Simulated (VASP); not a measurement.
# Ga with r2SCAN: from relaxation to properties, part 2 of 5

Aim: relax Ga, then compute properties on the relaxed cell. The start is a cell from a database of measured crystal structures.

VASP 6.6.1; r2SCAN; plane waves and PAW (Ga_d).

Still holding for the runs below: The k-mesh is coarse for a metal.

So far. Step 2 (Full relaxation (r2SCAN)): It ends with a largest force of 0.008 eV/Å and a pressure of 0.01 GPa. The volume lies -2.3 % from that of the database's start, which holds the thermal and zero-point expansion of its experiment.

## (3) Second relaxation

A relaxation keeps the plane waves of the cell it began with, so it is repeated from the new cell, on a basis made for it.

Input file INCAR:

```
SYSTEM = Ga
PREC = Accurate
ENCUT = 400
EDIFF = 1E-06
NELM = 100
ISMEAR = 1
SIGMA = 0.2
LREAL = .FALSE.
ALGO = Normal
METAGGA = R2SCAN
LASPH = .TRUE.
NBANDS = 32
LORBIT = 11
LWAVE = .FALSE.
LCHARG = .FALSE.
KPAR = 4
IBRION = 2
NSW = 60
ISIF = 3
EDIFFG = -0.01
```

Input file POSCAR:

```
Ga
1.0
    2.2345118541     -3.7840603673      0.0000000000
    2.2345118541      3.7840603673      0.0000000000
    0.0000000000      0.0000000000      4.4981191689
Ga
4
Direct
    0.8439582017      0.1560417983      0.9141615309
    0.3439582017      0.6560417983      0.5858384691
    0.1560417983      0.8439582017      0.0858384691
    0.6560417983      0.3439582017      0.4141615309
```

Input file KPOINTS:

```
Automatic mesh
0
Gamma
5 5 4
0 0 0
```

Potentials, in the order of the species: Ga_d (PBE family, release 64).

Launch:

```bash
> mpirun -np 4 vasp_std
```

What it wrote:

```text
[banner, memory and clock lines left out]
running    4 mpi-ranks, on    1 nodes
 distrk:  each k-point on    1 cores,    4 groups
 distr:  one band on    1 cores,    1 groups

 POSCAR found type information on POSCAR Ga
 POSCAR found :  1 types and       4 ions
 [... a notice as in an earlier step ...]

 LDA part: xc-table for (None), standard interpolation
 POSCAR, INCAR and KPOINTS ok, starting setup
 FFT: planning ... GRIDC
 FFT: planning ... GRID_SOFT
 FFT: planning ... GRID
 WAVECAR not read
 entering main loop
       N       E                     dE             d eps       ncg     rms          rms(c)
DAV:   1     0.300148998878E+03    0.30015E+03   -0.23255E+04  1744   0.276E+03
DAV:   2    -0.121524827132E+02   -0.31230E+03   -0.30610E+03  1848   0.524E+02
DAV:   3    -0.496316505799E+02   -0.37479E+02   -0.37336E+02  1904   0.144E+02
DAV:   4    -0.506528861829E+02   -0.10212E+01   -0.10198E+01  2016   0.284E+01
DAV:   5    -0.506739483102E+02   -0.21062E-01   -0.21061E-01  2016   0.412E+00    0.258E+00
DAV:   6    -0.458341344166E+02    0.48398E+01   -0.13804E+00  2128   0.152E+01    0.148E+00
DAV:   7    -0.458487626431E+02   -0.14628E-01   -0.88452E-02  1984   0.341E+00    0.726E-01
DAV:   8    -0.458583398292E+02   -0.95772E-02   -0.23159E-02  2264   0.125E+00    0.142E-01
DAV:   9    -0.458569913516E+02    0.13485E-02   -0.87499E-03  2040   0.130E+00    0.342E-02
DAV:  10    -0.458569755563E+02    0.15795E-04   -0.57167E-04  1928   0.198E-01    0.326E-02
DAV:  11    -0.458568982033E+02    0.77353E-04   -0.24219E-04  2104   0.213E-01    0.821E-03
DAV:  12    -0.458569047518E+02   -0.65485E-05   -0.63660E-05  2352   0.919E-02    0.346E-03
DAV:  13    -0.458569054207E+02   -0.66896E-06   -0.43774E-06  1560   0.177E-02
   1 F= -.45856905E+02 E0= -.45855557E+02  d E =-.458569E+02
 curvature:   0.00 expect dE= 0.000E+00 dE for cont linesearch  0.000E+00
 trial: gam= 0.00000 g(F)=  0.123E-04 g(S)=  0.137E-02 ort = 0.000E+00 (trialstep = 0.100E+01)
 search vector abs. value=  0.138E-02
 bond charge predicted
       N       E                     dE             d eps       ncg     rms          rms(c)
DAV:   1    -0.458842614161E+02   -0.27357E-01   -0.36006E-01  1824   0.804E+00    0.986E-01
DAV:   2    -0.458625063146E+02    0.21755E-01   -0.41803E-02  2128   0.283E+00    0.451E-01
DAV:   3    -0.458570837340E+02    0.54226E-02   -0.74868E-03  2032   0.115E+00    0.879E-02
DAV:   4    -0.458564418927E+02    0.64184E-03   -0.11560E-03  2072   0.395E-01    0.600E-03
DAV:   5    -0.458564375774E+02    0.43153E-05   -0.66380E-05  2040   0.739E-02    0.307E-03
DAV:   6    -0.458564156721E+02    0.21905E-04   -0.90878E-06  2040   0.296E-02    0.209E-03
DAV:   7    -0.458564049436E+02    0.10728E-04   -0.95394E-07  1000   0.115E-02    0.243E-04
DAV:   8    -0.458564052990E+02   -0.35536E-06   -0.19883E-07   992   0.521E-03
   2 F= -.45856405E+02 E0= -.45855232E+02  d E =0.500122E-03
[...]
3 F= -.45856922E+02 E0= -.45855624E+02  d E =-.166514E-04
[...]
4 F= -.45856927E+02 E0= -.45855618E+02  d E =-.212702E-04
 curvature:  -0.11 expect dE=-0.617E-05 dE for cont linesearch -0.207E-05
 ZBRENT: interpolating
 opt :   0.1799  next Energy=   -45.856930 (dE=-0.248E-04)
 bond charge predicted
       N       E                     dE             d eps       ncg     rms          rms(c)
DAV:   1    -0.458569801589E+02   -0.54126E-04   -0.56713E-04  1824   0.322E-01    0.387E-02
DAV:   2    -0.458569382674E+02    0.41891E-04   -0.64099E-05  2120   0.109E-01    0.178E-02
DAV:   3    -0.458569267025E+02    0.11565E-04   -0.12124E-05  1960   0.461E-02    0.335E-03
DAV:   4    -0.458569282670E+02   -0.15645E-05   -0.18601E-06  1096   0.164E-02    0.279E-04
DAV:   5    -0.458569287591E+02   -0.49205E-06   -0.19897E-07   936   0.420E-03
   5 F= -.45856929E+02 E0= -.45855613E+02  d E =-.233384E-04
 curvature:  -0.19 expect dE=-0.796E-05 dE for cont linesearch -0.152E-05
 trial: gam= 0.00000 g(F)=  0.139E-04 g(S)=  0.290E-04 ort =-0.107E-03 (trialstep = 0.836E+00)
 search vector abs. value=  0.429E-04
 reached required accuracy - stopping structural energy minimisation
```

It took 1.8 min on 4 MPI ranks of AMD EPYC 9R45, shared host; peak memory 0.68 GiB.

OUTCAR, selected parts (step 3):

```text
  LATTYP: Found a base centered orthorhombic cell.
 ALAT       =     4.4690237082
 B/A-ratio  =     1.6934617556
 C/A-ratio  =     1.0065104736

 Found     27 irreducible k-points:

   ENCUT  =  400.0 eV  29.40 Ry    5.42 a.u.   7.17  7.17  7.34*2*pi/ulx,y,z

   NELECT =      52.0000    total number of electrons

 E-fermi :   5.2111

 k-point     1 :       0.0000    0.0000    0.0000
  band No.  band energies     occupation
    ...
     22       0.7539      2.00000
     23       1.1393      2.00000
     24       3.2291      2.00000
     25       3.5899      2.00000
     26       4.3505      2.00000
     27       6.1350     -0.00000
     28       6.3233     -0.00000
     29       6.4570     -0.00000
     30      10.7904      0.00000
     31      10.9432      0.00000
    ...

 k-point     2 :       0.2000    0.0000    0.0000
  band No.  band energies     occupation
    ...
     22      -0.0807      2.00000
     23       1.2099      2.00000
     24       1.3886      2.00000
     25       3.5869      2.00000
     26       4.2145      2.00000
     27       6.6189     -0.00000
     28       7.8453     -0.00000
     29       8.5869     -0.00000
     30       8.7658     -0.00000
     31       9.8891      0.00000
    ...

  Total       -0.0100818      0.0363020      0.0314001      0.0000000      0.0000000      0.0000000
  in kB       -0.2126162      0.7655739      0.6621969      0.0000000      0.0000000      0.0000000
  external PRESSURE =       0.4050515 kB  Pullay stress =       0.0000000 kB

  energy-cutoff  :      400.00
  volume of cell :       75.97
      direct lattice vectors                 reciprocal lattice vectors
     2.233437579 -3.782607646 -0.000000000     0.223870147 -0.132183945  0.000000000
     2.233437579  3.782607646  0.000000000     0.223870147  0.132183945 -0.000000000
     0.000000000  0.000000000  4.496339249     0.000000000 -0.000000000  0.222403147

 POSITION                                       TOTAL-FORCE (eV/Angst)
 -----------------------------------------------------------------------------------
      2.23344     -2.60219      4.11037         0.000000     -0.008430     -0.000971
      2.23344      1.18042      2.63413         0.000000     -0.008430      0.000971
      2.23344      2.60219      0.38596         0.000000      0.008430      0.000971
      2.23344     -1.18042      1.86221         0.000000      0.008430     -0.000971
 -----------------------------------------------------------------------------------
    total drift:                                0.000000      0.000000     -0.000000

  FREE ENERGIE OF THE ION-ELECTRON SYSTEM (eV)
  ---------------------------------------------------
  free  energy   TOTEN  =       -45.8569287591 eV

  energy  without entropy=      -45.8529811618  energy(sigma->0) =      -45.85561289

 total charge
# of ion       s       p       d       tot
------------------------------------------
    1        0.917   0.751   9.961  11.629
    2        0.917   0.751   9.961  11.629
    3        0.917   0.751   9.961  11.629
    4        0.917   0.751   9.961  11.629
--------------------------------------------------
tot          3.669   3.006  39.843  46.518

[... 5 parts as in an earlier step ...]

[... 7 further parts left out ...]
```

Little changed from the start: no atom moved by 0.005 Å and no cell edge by 0.1 %.

Numbers from this step:

| Property | Result |
| --- | --- |
| Fermi energy | 5.211 eV |
| pressure | 0.04051 GPa |
| SCF cycles over all ionic steps | 39 |

It ends with a largest force of 0.008 eV/Å and a pressure of 0.04 GPa. The volume moved by only 0.13 %, so the volume is settled.

## (4) Single point with fields (r2SCAN)

A single point on the relaxed cell gives a clean self-consistent state, with density, ELF and potential written out.

Changes to INCAR since step 3:

```diff
@@ -14,7 +14,5 @@
 LWAVE = .FALSE.
-LCHARG = .FALSE.
-KPAR = 4
-IBRION = 2
-NSW = 60
-ISIF = 3
-EDIFFG = -0.01
+LCHARG = .TRUE.
+ISIF = 2
+LELF = .TRUE.
+LVHAR = .TRUE.
```

Input file POSCAR:

```
Ga
1.0
    2.2334375788     -3.7826076461      0.0000000000
    2.2334375788      3.7826076461      0.0000000000
    0.0000000000      0.0000000000      4.4963392486
Ga
4
Direct
    0.8439672432      0.1560327568      0.9141603269
    0.3439672432      0.6560327568      0.5858396731
    0.1560327568      0.8439672432      0.0858396731
    0.6560327568      0.3439672432      0.4141603269
```

KPOINTS is that of step 3.

Launch:

```bash
> mpirun -np 4 vasp_std
```

What it wrote:

```text
[banner, memory and clock lines left out]
running    4 mpi-ranks, on    1 nodes
 distrk:  each k-point on    4 cores,    1 groups
 distr:  one band on    1 cores,    4 groups

 POSCAR found type information on POSCAR Ga
 POSCAR found :  1 types and       4 ions
 [... a notice as in an earlier step ...]

 LDA part: xc-table for (None), standard interpolation
 POSCAR, INCAR and KPOINTS ok, starting setup
 FFT: planning ... GRIDC
 FFT: planning ... GRID_SOFT
 FFT: planning ... GRID
 WAVECAR not read
 entering main loop
       N       E                     dE             d eps       ncg     rms          rms(c)
DAV:   1     0.296701047608E+03    0.29670E+03   -0.23253E+04  1752   0.275E+03
DAV:   2    -0.132712233659E+02   -0.30997E+03   -0.30403E+03  1888   0.520E+02
DAV:   3    -0.496842215580E+02   -0.36413E+02   -0.36134E+02  1904   0.143E+02
DAV:   4    -0.506519880652E+02   -0.96777E+00   -0.96668E+00  2000   0.281E+01
DAV:   5    -0.506723937699E+02   -0.20406E-01   -0.20401E-01  2048   0.402E+00    0.259E+00
DAV:   6    -0.458338470480E+02    0.48385E+01   -0.13793E+00  2144   0.152E+01    0.148E+00
DAV:   7    -0.458485161848E+02   -0.14669E-01   -0.88477E-02  1984   0.341E+00    0.726E-01
DAV:   8    -0.458580675587E+02   -0.95514E-02   -0.23031E-02  2264   0.125E+00    0.142E-01
DAV:   9    -0.458567289569E+02    0.13386E-02   -0.89002E-03  2000   0.132E+00    0.348E-02
DAV:  10    -0.458567066238E+02    0.22333E-04   -0.55611E-04  1952   0.190E-01    0.324E-02
DAV:  11    -0.458566310171E+02    0.75607E-04   -0.22934E-04  2120   0.207E-01    0.852E-03
DAV:  12    -0.458566370894E+02   -0.60723E-05   -0.64638E-05  2360   0.935E-02    0.336E-03
DAV:  13    -0.458566375947E+02   -0.50523E-06   -0.45488E-06  1536   0.176E-02
   1 F= -.45856638E+02 E0= -.45855322E+02  d E =-.394758E-02
```

It took 32 s on 4 MPI ranks; peak memory 0.41 GiB.

From OUTCAR (step 4):

```text
  LATTYP: Found a base centered orthorhombic cell.
 ALAT       =     4.4668751576
 B/A-ratio  =     1.6936258627
 C/A-ratio  =     1.0065961304

 Found     27 irreducible k-points:

   ENCUT  =  400.0 eV  29.40 Ry    5.42 a.u.   7.16  7.16  7.33*2*pi/ulx,y,z

   NELECT =      52.0000    total number of electrons

 E-fermi :   5.2113

 k-point     1 :       0.0000    0.0000    0.0000
  band No.  band energies     occupation
    ...
     22       0.7542      2.00000
     23       1.1395      2.00000
     24       3.2293      2.00000
     25       3.5902      2.00000
     26       4.3507      2.00000
     27       6.1351     -0.00000
     28       6.3235     -0.00000
     29       6.4573     -0.00000
     30      10.7906      0.00000
     31      10.9434      0.00000
    ...

 k-point     2 :       0.2000    0.0000    0.0000
  band No.  band energies     occupation
    ...
     22      -0.0804      2.00000
     23       1.2102      2.00000
     24       1.3888      2.00000
     25       3.5871      2.00000
     26       4.2146      2.00000
     27       6.6192     -0.00000
     28       7.8456     -0.00000
     29       8.5871     -0.00000
     30       8.7660     -0.00000
     31       9.8893      0.00000
    ...

  Total       -0.1823347     -0.1343859     -0.1410642      0.0000000      0.0000000      0.0000000
  in kB       -3.8452596     -2.8340669     -2.9749048      0.0000000      0.0000000      0.0000000
  external PRESSURE =      -3.2180771 kB  Pullay stress =       0.0000000 kB

  energy-cutoff  :      400.00
  volume of cell :       75.97
      direct lattice vectors                 reciprocal lattice vectors
     2.233437579 -3.782607646  0.000000000     0.223870147 -0.132183945  0.000000000
     2.233437579  3.782607646  0.000000000     0.223870147  0.132183945  0.000000000
     0.000000000  0.000000000  4.496339249     0.000000000  0.000000000  0.222403147

 POSITION                                       TOTAL-FORCE (eV/Angst)
 -----------------------------------------------------------------------------------
      2.23344     -2.60219      4.11037         0.000000     -0.007778     -0.000806
      2.23344      1.18042      2.63413         0.000000     -0.007778      0.000806
      2.23344      2.60219      0.38596         0.000000      0.007778      0.000806
      2.23344     -1.18042      1.86221         0.000000      0.007778     -0.000806
 -----------------------------------------------------------------------------------
    total drift:                                0.000000     -0.000000     -0.000000

  FREE ENERGIE OF THE ION-ELECTRON SYSTEM (eV)
  ---------------------------------------------------
  free  energy   TOTEN  =       -45.8566375947 eV

  energy  without entropy=      -45.8526900177  energy(sigma->0) =      -45.85532174

[... 7 parts as in an earlier step ...]

[... 5 further parts left out ...]
```

This step gave:

* SCF cycles: 13
* pressure: -0.3218 GPa

Valence electrons inside each PAW sphere by angular momentum. Sphere charges, by row:

```csv
atom,s (e),p (e),d (e),tot (e)
Ga1,0.917,0.751,9.961,11.63
Ga2,0.917,0.751,9.961,11.63
Ga3,0.917,0.751,9.961,11.63
Ga4,0.917,0.751,9.961,11.63
```

ELF in the bc plane of the conventional cell at fractional x = 0.000, with atoms of Ga within 0.2 Å of it. It is the smooth field of the valence electrons, not physical close to the nuclei.

Values, 7 rows by 16 columns, each cell a mean:
```
0.52 0.22 0.10 0.12 0.27 0.26 0.11 0.05 0.10 0.23 0.39 0.45 0.36 0.28 0.33 0.54
0.37 0.28 0.22 0.28 0.36 0.31 0.21 0.27 0.33 0.30 0.28 0.35 0.40 0.34 0.28 0.37
0.15 0.27 0.39 0.47 0.41 0.33 0.36 0.55 0.49 0.22 0.11 0.13 0.27 0.24 0.11 0.07
0.04 0.11 0.28 0.32 0.21 0.12 0.19 0.48 0.58 0.33 0.16 0.21 0.34 0.37 0.20 0.07
0.14 0.10 0.20 0.29 0.22 0.12 0.17 0.38 0.54 0.40 0.33 0.40 0.46 0.40 0.32 0.24
0.48 0.36 0.33 0.41 0.43 0.35 0.31 0.28 0.21 0.15 0.23 0.32 0.27 0.16 0.21 0.36
0.59 0.37 0.21 0.27 0.38 0.41 0.25 0.10 0.04 0.09 0.24 0.30 0.18 0.10 0.15 0.45
```
Columns run along b (7.6 Å), rows up along c (4.5 Å), edges of the conventional cell, whose origin can differ from the input's. Atoms in or near the plane, at fractional coordinates: Ga at (0.16, 0.91), Ga at (0.66, 0.59), Ga at (0.84, 0.09), Ga at (0.34, 0.41).

Electrostatic potential energy in the bc plane of the conventional cell at fractional x = 0.000, with atoms of Ga within 0.2 Å of it. With pseudopotentials it is smooth inside the atoms' cores, unlike the true potential.

Values in eV, 7 rows by 16 columns, each cell a mean:
```
 -8 -35 -48 -42 -17   0   3   3   3   2   1  -2 -12 -21 -16  -4
 -2 -17 -29 -23  -6   0   2   2   0 -10 -19 -15  -4   0   1   2
  2   1  -1  -2  -7 -12  -9  -1  -7 -34 -47 -41 -16   0   3   3
  3   3   2  -6 -31 -44 -38 -13  -5 -25 -39 -32 -10   0   3   3
  3   3   1  -6 -30 -44 -37 -13   0  -2  -6  -4  -3  -5  -3   1
  1   1  -1  -2  -6 -11  -8   0   2   3   1  -4 -24 -38 -31  -9
 -3 -18 -31 -24  -7   0   2   3   3   3   1  -7 -34 -47 -41 -16
```
Columns run along b (7.6 Å; values clipped at the 3rd and 97th percentile), rows up along c (4.5 Å), edges of the conventional cell, whose origin can differ from the input's. Atoms in or near the plane, at fractional coordinates: Ga at (0.16, 0.91), Ga at (0.66, 0.59), Ga at (0.84, 0.09), Ga at (0.34, 0.41).

Valence density in the bc plane of the conventional cell at fractional x = 0.000, with atoms of Ga within 0.2 Å of it. It is the smooth field of the valence electrons, not physical close to the nuclei.

Ten even steps from '_' (0 e/Å³) to '@' (14 e/Å³), each cell a mean:
```
__..**@@**..______________________....____
__..++%%++..______________________________
____..::..________________________________
________________________..====..__________
________________________--%%@@--__________
____________::==::______::####::__________
__________..**@@**..______....____________
__________..++%%==..______________________
____________..::..________________________
________________________________..====..__
________________________________--@@%%--__
____::==::______________________::##**::__
```
Columns run along b (7.6 Å), rows up along c (4.5 Å), edges of the conventional cell, whose origin can differ from the input's. Atoms in or near the plane, at fractional coordinates: Ga at (0.16, 0.91), Ga at (0.66, 0.59), Ga at (0.84, 0.09), Ga at (0.34, 0.41).

In this run the pressure is -0.32 GPa, with stress components up to 0.38 GPa and forces up to 0.008 eV/Å, so either the cell is not fully relaxed at these settings or the loop stopped before the stress settled.

[end of part 2 of 5]

[Lines on the potential files, build, host, timing and source positions are cut from VASP's logs without a mark.]

[Logs are printed without paths, hosts, clocks, repeated set-up lines and the standing remarks that a program may print on its own settings, such as how far it seeks lower states.]

[Hosts, paths, dates, database ids (printed as entryN), source tags and the programs' standing remarks are cut or masked in the printed files.]

[A measured line is paired with the nearest computed mode of its activity, which favours agreement.]

[In band tables of VASP the shares of atoms and orbitals are scaled to a sum of 1 inside the atoms' spheres.]
